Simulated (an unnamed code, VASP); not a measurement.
# GeSe2: VASP beside the unnamed code, part 2 of 2

Aim: how closely do two programs agree when they are given the same cell, functional and k mesh? Of the first pair: The structure shown is the start of the unnamed-code relaxation below; VASP solves that cell, so the two are compared at the walk's first step.

VASP 6.6.1 and the unnamed code.

So far: The starting structure; the unnamed code: relaxation, LDA; VASP: single point, LDA, start cell, pair 1.

## 3. VASP: single point, LDA, start cell, pair 1 (continued)

Level of this step: LDA; plane waves and PAW (Se, Ge_d) (VASP).

Numbers of over 12 decimals in the logs are rounded to 6 here.

Parts of OUTCAR (step 3):

```text
ion  position               nearest neighbor table
   1  0.333  0.667  0.272-   3 2.56   3 2.56   3 2.56
   2  0.667  0.333  0.371-   3 2.56   3 2.56   3 2.56
   3  0.000  0.000  0.321-   2 2.56   1 2.56   2 2.56   1 2.56   2 2.56   1 2.56

  LATTYP: Found a hexagonal cell.
 ALAT       =     3.6390530000
 C/A-ratio  =     8.1437986751

 Subroutine GETGRP returns: Found 12 space group operations
 (whereof  6 operations were pure point group operations)

The static configuration has the point symmetry C_3v.
 The point group associated with its full space group is D_3d.

 Found      8 irreducible k-points:

   k-points           NKPTS =      8   k-points in BZ     NKDIM =      8   number of bands    NBANDS=     19

   dimension x,y,z NGX =    24 NGY =   24 NGZ =  196
   dimension x,y,z NGXF=    48 NGYF=   48 NGZF=  392

   ENCUT  =  410.0 eV  30.13 Ry    5.49 a.u.   6.01  6.01 48.93*2*pi/ulx,y,z

   NELECT =      26.0000    total number of electrons

 k-points in reciprocal lattice and weights: Automatic mesh
   0.00000000  0.00000000  0.00000000       0.020
   0.14285714  0.00000000  0.00000000       0.122
   0.28571429  0.00000000  0.00000000       0.122
   0.42857143  0.00000000  0.00000000       0.122
   0.14285714  0.14285714  0.00000000       0.122
   0.28571429  0.14285714  0.00000000       0.245
   0.42857143  0.14285714  0.00000000       0.122
   0.28571429  0.28571429  0.00000000       0.122

 dipolmoment           0.000000      0.000000      0.000009 electrons x Angstroem

 average (electrostatic) potential at core
       1 -67.9514       2 -67.9513       3 -84.2023

 E-fermi :  -4.0481

 k-point     1 :       0.0000    0.0000    0.0000
  band No.  band energies     occupation
    ...
      9      -5.3339      2.00000
     10      -4.7979      2.00000
     11      -4.7979      2.00000
     12      -4.3056      1.98847
     13      -4.3056      1.98847
     14      -3.0453      0.00000
     15      -1.1763      0.00000
     16      -0.0371      0.00000
     17      -0.0371      0.00000
     18       1.4014      0.00000
    ...

 k-point     2 :       0.1429    0.0000    0.0000
  band No.  band energies     occupation
    ...
      9      -6.5945      2.00000
     10      -5.5294      2.00000
     11      -5.3997      2.00000
     12      -5.2061      2.00000
     13      -4.1019      1.49157
     14      -2.1754      0.00000
     15      -0.5736      0.00000
     16       0.4424      0.00000
     17       0.5277      0.00000
     18       1.7222      0.00000
    ...

 k-point     3 :       0.2857    0.0000    0.0000
  band No.  band energies     occupation
    ...
      9      -8.2510      2.00000
     10      -6.6385      2.00000
     11      -6.3890      2.00000
     12      -4.9832      2.00000
     13      -4.2826      1.98177
     14      -3.1025      0.00000
     15       0.0132      0.00000
     16       1.2350      0.00000
     17       1.2356      0.00000
     18       2.2005      0.00000
    ...

  Total       -1.7521739     -1.7521736      0.5328227     -0.0000003      0.0000000     -0.0000000
  in kB       -8.2597147     -8.2597129      2.5117163     -0.0000013      0.0000000     -0.0000000
  external PRESSURE =      -4.6692371 kB  Pullay stress =       0.0000000 kB

  energy-cutoff  :      410.00
  volume of cell :      339.88
      direct lattice vectors                 reciprocal lattice vectors
     3.639053000  0.000000000  0.000000000     0.274796767  0.158653961  0.000000000
    -1.819526000  3.151512000  0.000000000     0.000000000  0.317308010  0.000000000
     0.000000000  0.000000000 29.635715000     0.000000000  0.000000000  0.033743070

 POSITION                                       TOTAL-FORCE (eV/Angst)
 -----------------------------------------------------------------------------------
     -0.00000      2.10101      8.06894        -0.000000      0.000000     -0.208493
      1.81953      1.05050     10.98679         0.000000     -0.000000      0.208493
      0.00000      0.00000      9.52786         0.000000      0.000000      0.000000
 -----------------------------------------------------------------------------------
    total drift:                                0.000338      0.000000      0.000271

  FREE ENERGIE OF THE ION-ELECTRON SYSTEM (eV)
  ---------------------------------------------------
  free  energy   TOTEN  =       -13.7191074880 eV

  energy  without entropy=      -13.7042811961  energy(sigma->0) =      -13.71169434

 vacuum level on the upper side and lower side of the slab         1.956         1.956

 total charge
# of ion       s       p       d       tot
------------------------------------------
    1        1.491   2.288   0.034   3.813
    2        1.491   2.288   0.034   3.813
    3        1.089   1.045  10.118  12.251
--------------------------------------------------
tot          4.070   5.620  10.186  19.876

[... 3 further parts left out ...]
```

## 4. Differences

Known differences besides the potentials themselves: the two LDA forms differ slightly; the unnamed code cuts the interaction across the vacuum, VASP repeats the sheet with a dipole correction (LDIPOL); the data sets hold 46 valence electrons in the unnamed code (on its default PAW (the set named soft_2) files) and 26 in VASP; the cutoff is 420 eV in the unnamed code and 410 eV in VASP; VASP's log shows a relativistic correction to its local exchange, the unnamed code's none. Total energies have different zeros and are not compared.

Forces (eV/Å; atoms numbered as in POSCAR):

| atom | unnamed code x, y, z | VASP x, y, z |
| --- | --- | --- |
| Se1 | 0.000, 0.000, -0.178 | 0.000, 0.000, -0.208 |
| Se2 | 0.000, 0.000, 0.178 | 0.000, 0.000, 0.208 |
| Ge3 | 0.000, 0.000, 0.000 | 0.000, 0.000, 0.000 |

The forces differ by 14 meV/Å r.m.s., which is 14.7 % of the r.m.s. force of 0.098 eV/Å (both taken over all components). Where the cell holds vacuum, a pressure given here is an average over it and none of the material.

## 5. The unnamed code: relaxation, LDA

This run makes the geometry at which the two programs are then compared.

The structure compared here is the end of the unnamed-code relaxation.

This is the run of step 2 again, met here at its other cell.

## 6. VASP: single point, LDA, relaxed cell, pair 2

The same cell, functional (in two slightly different forms), mesh and smearing now go to VASP, with its own data sets.

INCAR

```
SYSTEM = GeSe2
PREC = Accurate
ENCUT = 410
EDIFF = 1E-06
NELM = 120
ISMEAR = -1
SIGMA = 0.05
LREAL = .FALSE.
ALGO = Normal
GGA = CA
NBANDS = 19
LORBIT = 11
LWAVE = .FALSE.
LCHARG = .FALSE.
ISIF = 2
LDIPOL = .TRUE.
IDIPOL = 3
DIPOL = 0.5 0.5 0.321
LVHAR = .TRUE.
LASPH = .TRUE.
GGA_COMPAT = .FALSE.
NELMDL = -8
```

POSCAR

```
GeSe2
1.0
    3.5215613660     -0.0000000028      0.0000000000
   -1.7607806806      3.0497616054      0.0000000000
    0.0000000000      0.0000000000     29.6357153235
Se Ge
2 1
Direct
    0.3333333333      0.6666666667      0.2703796731
    0.6666666667      0.3333333333      0.3726190800
    0.0000000000      0.0000000000      0.3214993765
```

KPOINTS

```
Automatic mesh
0
Gamma
7 7 1
0 0 0
```

Potentials, in the order of the species: Se and Ge_d (LDA family, release 64).

Launch:

```
$ mpirun -np 1 vasp_std
```

Output:

```text
[... set-up lines as in an earlier step ...]
 entering main loop
       N       E                     dE             d eps       ncg     rms          rms(c)
DAV:   1     0.171508891319E+03    0.17151E+03   -0.10227E+04   360   0.105E+03
DAV:   2     0.834335589636E+01   -0.16317E+03   -0.15714E+03   409   0.222E+02
DAV:   3    -0.131676656677E+02   -0.21511E+02   -0.21378E+02   397   0.101E+02
DAV:   4    -0.139344562431E+02   -0.76679E+00   -0.76514E+00   442   0.240E+01
[...]
DAV:  22    -0.137856967384E+02   -0.13545E-05   -0.10443E-08   303   0.494E-04    0.122E-04
DAV:  23    -0.137856986962E+02   -0.19579E-05   -0.50214E-08   275   0.633E-04    0.175E-04
DAV:  24    -0.137856989783E+02   -0.28202E-06   -0.20407E-09   282   0.286E-04
   1 F= -.13785699E+02 E0= -.13777320E+02  d E =-.167582E-01
```

Hardware: 1 MPI rank of Intel Xeon Platinum 8488C (Sapphire Rapids), shared host.

OUTCAR, selected parts (step 6):

```text
  Total        0.0466522      0.0466522      0.0360303     -0.0000000      0.0000000      0.0000000
  in kB        0.2348367      0.2348367      0.1813685     -0.0000000      0.0000000      0.0000000
  external PRESSURE =       0.2170140 kB  Pullay stress =       0.0000000 kB

 POSITION                                       TOTAL-FORCE (eV/Angst)
 -----------------------------------------------------------------------------------
      0.00000      2.03317      8.01290        -0.000000     -0.000000     -0.035416
      1.76078      1.01659     11.04283         0.000000      0.000000      0.035416
      0.00000      0.00000      9.52786        -0.000000      0.000000     -0.000000
 -----------------------------------------------------------------------------------
    total drift:                                0.000000     -0.000000      0.000114

  FREE ENERGIE OF THE ION-ELECTRON SYSTEM (eV)
  ---------------------------------------------------
  free  energy   TOTEN  =       -13.7856989783 eV

  energy  without entropy=      -13.7689407474  energy(sigma->0) =      -13.77731986

[... 1 part as in an earlier step ...]

[... 2 further parts left out ...]
[key lines of the parts left out:]
E-fermi :  -3.6427
```

## 7. Comparison

What differs besides the data sets and the points named for the pairs above, as far as they apply: the data sets hold 46 valence electrons in the unnamed code (on its default PAW (the set named soft_2) files) and 26 in VASP. Total energies have different zeros and are not compared.

The largest component of a force difference here is 35 meV/Å. Where the cell holds vacuum, a pressure given here is an average over it and none of the material.

## 8. Outcome

| Quantity | Value |
| --- | --- |
| r.m.s. force difference (single point, LDA, start cell, pair 1) | 14 meV/Å |
| r.m.s. force difference (single point, LDA, relaxed cell, pair 2) | 16 meV/Å |

The r.m.s. force difference is 16 meV/Å (single point, LDA, relaxed cell, pair 2), beyond the 12 meV/Å picked in this series as the mark of a large difference. The data sets hold unlike numbers of valence electrons (46 in the unnamed code and 26 in VASP), so part of the differences may come from the potentials. What causes the difference of the single point, LDA, start cell, pair 1 pair stays open here. What causes the difference of the single point, LDA, relaxed cell, pair 2 pair stays open here. Such differences can come from data sets, numerical settings and the points named under the comparisons, not from the functional's error against experiment.

[Lines on the potential files, build, host, timing and source positions are cut from VASP's logs without a mark.]

[Logs are printed without paths, hosts, clocks, repeated set-up lines and the standing remarks that a program may print on its own settings, such as how far it seeks lower states.]

[Hosts, paths, dates, database ids (printed as entryN), source tags and the programs' standing remarks are cut or masked in the printed files.]

[VASP runs that did not converge can be left out without a line of their own.]
